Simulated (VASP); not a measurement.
# LaAgSO (P4/nmm) in VASP: single point with PBEsol+D4

Aim: the single point of LaAgSO with PBEsol+D4.

All numbers are computed with VASP 6.6.1; they aren't measurements. Logs are shortened: lines on timing, memory, paths and dates and some standing lists are left out, and cuts for length are marked.

## 1. The cell of the first run

It takes space group P4/nmm (No. 129, tetragonal). Conventional cell: a = 4.067 Å, b = 4.067 Å, c = 9.063 Å, α = 90.00°, β = 90.00°, γ = 90.00°. La (site symmetry 4mm) has 4 O at 2.38 Å within 3.1 Å. Ag (site symmetry -4m2) has 4 S at 2.69 Å and 4 Ag at 2.88 Å within 3.5 Å. S (site symmetry 4mm) has 4 Ag at 2.69 Å and 4 La at 3.26 Å and 4 O at 3.44 Å within 3.5 Å. O (site symmetry -4m2) has 4 La at 2.38 Å and 4 O at 2.88 Å within 3.1 Å.

## 2. Single point, PBEsol+D4

Input file INCAR:

```
ALGO     = Normal         # electronic algorithm
EDIFF    = 1E-6           # SCF threshold, eV
ENCUT    = 520            # plane-wave cutoff, eV
GGA      = PS             # functional
ISIF     = 2              # what is computed and relaxed
ISMEAR   = 0              # smearing method
IVDW     = 13             # dispersion correction
LASPH    = T              # aspherical terms in the spheres
LCHARG   = F              # write CHGCAR
LREAL    = F              # projectors in reciprocal space
LWAVE    = F              # write WAVECAR
NBANDS   = 44             # bands
NELM     = 60             # most SCF steps
PREC     = Accurate       # precision mode
SIGMA    = 0.01           # smearing width, eV
```

Input file KPOINTS:

```
k-points
0
Gamma
  5 5 3
```

Input file POSCAR:

```
LaAgSO
1.0
    4.0670000000      0.0000000000      0.0000000000
    0.0000000000      4.0670000000      0.0000000000
    0.0000000000      0.0000000000      9.0630000000
La Ag S O
2 2 2 2
Direct
    0.5000000000      0.0000000000      0.1361200000
    0.0000000000      0.5000000000      0.8638800000
    0.0000000000      0.0000000000      0.5000000000
    0.5000000000      0.5000000000      0.5000000000
    0.5000000000      0.0000000000      0.6943200000
    0.0000000000      0.5000000000      0.3056800000
    0.0000000000      0.0000000000      0.0000000000
    0.5000000000      0.5000000000      0.0000000000
```

Potentials or basis: VASP PAW PBE potentials, release 64 (La, Ag, S, O).

Command:

```sh
> cat potpaw_PBE.64/La/POTCAR potpaw_PBE.64/Ag/POTCAR potpaw_PBE.64/S/POTCAR potpaw_PBE.64/O/POTCAR > POTCAR
> mpirun -np 1 vasp_std > vasp.out
```

OUTCAR:

```text
EDIFF = 1E-6
   ENCUT = 520
   GGA = PS
   ISIF = 2
   ISMEAR = 0
   IVDW = 13
   LASPH = T
   LREAL = F
   NELM = 60
   PREC = Accurate

 ion  position               nearest neighbor table
   1  0.500  0.000  0.136-   7 2.38   8 2.38   8 2.38   7 2.38
   2  0.000  0.500  0.864-   7 2.38   8 2.38   7 2.38   8 2.38
   3  0.000  0.000  0.500-   5 2.69   6 2.69   6 2.69   5 2.69   4 2.88   4 2.88   4 2.88   4 2.88

   4  0.500  0.500  0.500-   5 2.69   6 2.69   5 2.69   6 2.69   3 2.88   3 2.88   3 2.88   3 2.88

   5  0.500  0.000  0.694-   3 2.69   4 2.69   4 2.69   3 2.69
   6  0.000  0.500  0.306-   3 2.69   4 2.69   3 2.69   4 2.69
   7  0.000  0.000  0.000-   1 2.38   2 2.38   2 2.38   1 2.38
   8  0.500  0.500  0.000-   1 2.38   2 2.38   1 2.38   2 2.38

  LATTYP: Found a simple tetragonal cell.
 ALAT       =     4.0670000000
 C/A-ratio  =     2.2284238997

  Lattice vectors:

 A1 = (   4.0670000000,   0.0000000000,   0.0000000000)
 A2 = (   0.0000000000,   4.0670000000,   0.0000000000)
 A3 = (   0.0000000000,   0.0000000000,   9.0630000000)

Analysis of symmetry for initial positions (statically):
=====================================================================
 Subroutine PRICEL returns:
 Original cell was already a primitive cell.

 Routine SETGRP: Setting up the symmetry group for a
 simple tetragonal supercell.

 Subroutine GETGRP returns: Found 16 space group operations
 (whereof  8 operations were pure point group operations)
 out of a pool of 16 trial point group operations.

The static configuration has the point symmetry D_2d.
 The point group associated with its full space group is D_4h.

Analysis of symmetry for dynamics (positions and initial velocities):
=====================================================================
 Subroutine PRICEL returns:
 Original cell was already a primitive cell.

 Routine SETGRP: Setting up the symmetry group for a
 simple tetragonal supercell.

 Subroutine GETGRP returns: Found 16 space group operations
 (whereof  8 operations were pure point group operations)
 out of a pool of 16 trial point group operations.

The dynamic configuration has the point symmetry D_2d.
 The point group associated with its full space group is D_4h.

 Subroutine INISYM returns: Found 16 space group operations
 (whereof  8 operations are pure point group operations),
 and found     1 'primitive' translations
[... 97 lines left out ...]
   NSW    =      0    number of steps for IOM
   IBRION =     -1    ionic relax: 0-MD 1-quasi-New 2-CG
   NFREE  =      0    steps in history (QN), initial steepest desc. (CG)
   ISIF   =      2    stress and relaxation
   ISYM   =      2    0-nonsym 1-usesym 2-fastsym
   POTIM  = 0.5000    time-step for ionic-motion
   TEBEG  =    0.0;   TEEND  =   0.0 temperature during run
   PSTRESS=    0.0 pullay stress
   NELECT =      68.0000    total number of electrons
   NUPDOWN=      -1.0000    fix difference up-down
   EMIN   =  10.00;   EMAX   =-10.00  energy-range for DOS
   EFERMI =   0.00;   METHOD = LEGACY
   ISMEAR =     0;   SIGMA  =   0.01  broadening in eV -4-tet -1-fermi 0-gaus
   EFERMI_NEDOS =   21; number of points for ismear=-14 and -15
   IALGO  =     38    algorithm
   IMIX   =      4    mixing-type and parameters
     AMIX     =   0.40;   BMIX     =  1.00
     AMIX_MAG =   1.60;   BMIX_MAG =  1.00
  volume/ion in A,a.u.               =      18.74       126.45
  Fermi-wavevector in a.u.,A,eV,Ry     =   1.257876  2.377040 21.527832  1.582251
  Thomas-Fermi vector in A             =   2.391513
   LORBIT       =      0    0 simple, 1 ext, 2 COOP (PROOUT), +10 PAW based schemes
   GGA     = PS    functional components
   LHFCALC =     F    Hartree Fock is set to
   AEXX    =    0.0000 exact exchange contribution
   IVDW    =    13    specifies the selected vdW correction
   LEPSILON=     F    determine dielectric tensor
   LRPA    =     F    only Hartree local field effects (RPA)
 non-spin polarized calculation
 Gauss-broadening in eV      SIGMA  =   0.01
  energy-cutoff  :      520.00
  volume of cell :      149.91
 maximum number of plane-waves:      4065
 NGX is ok and might be reduce to    30
   NGX = 15   NGY = 15   NGZ = 33

 number of electron      67.9999993 magnetization

 Free energy of the ion-electron system (eV)
  ---------------------------------------------------
  ext. energy  EPLUGINS =         0.00000000
  ---------------------------------------------------
  free energy    TOTEN  =       -52.84063132 eV

  energy without entropy =      -52.84063132  energy(sigma->0) =      -52.84063132

 E-fermi :   6.6725     XC(G=0): -10.8110

 val. band max:        6.6104808609   @ k =   0.0000   0.0000   0.0000
 cond. band min:       7.8777405005   @ k =   0.0000   0.0000   0.0000
 fundamental gap:      1.2672596396
 Fermi energy:         6.6724892664

 k-point     1 :       0.0000    0.0000    0.0000
  band No.  band energies     occupation
      1     -24.5417      2.00000
      2     -24.3340      2.00000
      3     -11.5795      2.00000
      4     -10.1951      2.00000
      5      -8.3943      2.00000
      6      -8.3943      2.00000
[... 553 lines left out ...]
     43      10.5996      0.00000
     44      10.6412      0.00000

------------------------ aborting loop because EDIFF is reached ----------------------------------------

  DFT-D4 for vdW energy calculation

  Edisp (eV):   -1.66810

  FORCE on cell =-STRESS in cart. coord.  units (eV):
  Direction    XX          YY          ZZ          XY          YZ          ZX
  --------------------------------------------------------------------------------------
  -------------------------------------------------------------------------------------
  Total      -5.22002    -5.22002    -5.22707     0.00000     0.00000    -0.00000
  in kB     -55.79079   -55.79079   -55.86614     0.00000     0.00000    -0.00000
  external pressure =      -55.82 kB  Pullay stress =        0.00 kB

 VOLUME and BASIS-vectors are now :
 -----------------------------------------------------------------------------
  energy-cutoff  :      520.00
  volume of cell :      149.91
      direct lattice vectors                 reciprocal lattice vectors
     4.067000000  0.000000000  0.000000000     0.245881485  0.000000000  0.000000000
     0.000000000  4.067000000  0.000000000     0.000000000  0.245881485  0.000000000
     0.000000000  0.000000000  9.063000000     0.000000000  0.000000000  0.110338740

 POSITION                                       TOTAL-FORCE (eV/Angst)
 -----------------------------------------------------------------------------------
      2.03350      0.00000      1.23366         0.000000      0.000000     -0.233106
      0.00000      2.03350      7.82934         0.000000     -0.000000      0.233106
      0.00000      0.00000      4.53150         0.000000      0.000000      0.000000
      2.03350      2.03350      4.53150         0.000000     -0.000000      0.000000
      2.03350      0.00000      6.29262        -0.000000      0.000000     -0.298496
      0.00000      2.03350      2.77038         0.000000      0.000000      0.298496
      0.00000      0.00000      0.00000         0.000000     -0.000000      0.000000
      2.03350      2.03350      0.00000         0.000000      0.000000      0.000000
 -----------------------------------------------------------------------------------
    total drift:                                0.000000      0.000000      0.000000

  FREE ENERGIE OF THE ION-ELECTRON SYSTEM (eV)
  ---------------------------------------------------
  free  energy   TOTEN  =       -54.5087340302 eV

  energy  without entropy=      -54.5087340302  energy(sigma->0) =      -54.50873403
```

stdout:

```text
POSCAR found type information on POSCAR LaAgS O
 POSCAR found :  4 types and       8 ions
 scaLAPACK will be used
 -----------------------------------------------------------------------------
|                                                                             |
|                                                                             |
|     You enforced a specific xc type in the INCAR file but a different       |
|     I HOPE YOU KNOW WHAT YOU ARE DOING!                                     |
|                                                                             |
 -----------------------------------------------------------------------------

 LDA part: xc-table for (Slater+PW92), standard interpolation
 POSCAR, INCAR and KPOINTS ok, starting setup
 FFT: planning ... GRIDC
 FFT: planning ... GRID_SOFT
 FFT: planning ... GRID
 WAVECAR not read
 entering main loop
```

Run time: 2.6 min. Hardware: 1 thread of AMD EPYC 7R43 (Zen 3), shared host; peak memory 0.25 GiB.

Results:

| Property | Result |
| --- | --- |
| Free energy | -54.5087 eV |
| Pressure | -5.6 GPa |
| Largest force | 0.298 eV/Å |
| Band gap on the k mesh | 1.27 eV |
| Dispersion energy per atom | -0.209 eV |

Forces on the atoms (eV/Å):
```
La   0.000  0.000 -0.233
La   0.000  0.000  0.233
Ag   0.000  0.000  0.000
Ag   0.000  0.000  0.000
S    0.000  0.000 -0.298
S    0.000  0.000  0.298
O    0.000  0.000  0.000
O    0.000  0.000  0.000
```

Levels at points of the mesh, in eV from the valence-band top:
| k point | band 31 | band 32 | band 33 | band 34 | band 35 | band 36 | band 37 | band 38 |
| --- | --- | --- | --- | --- | --- | --- | --- | --- |
| (0.00, 0.00, 0.00) | -1.41 | -0.71 | 0.00 | 0.00 | 1.27 | 2.69 | 3.10 | 3.18 |

Caveat: the cell stands under tension; the PAW data sets were made with another functional, which shifts forces and pressure a little; spin-orbit coupling is left out, which moves the levels of the heavy elements; an odd mesh through Γ misses points on the zone boundary, where band edges can lie.
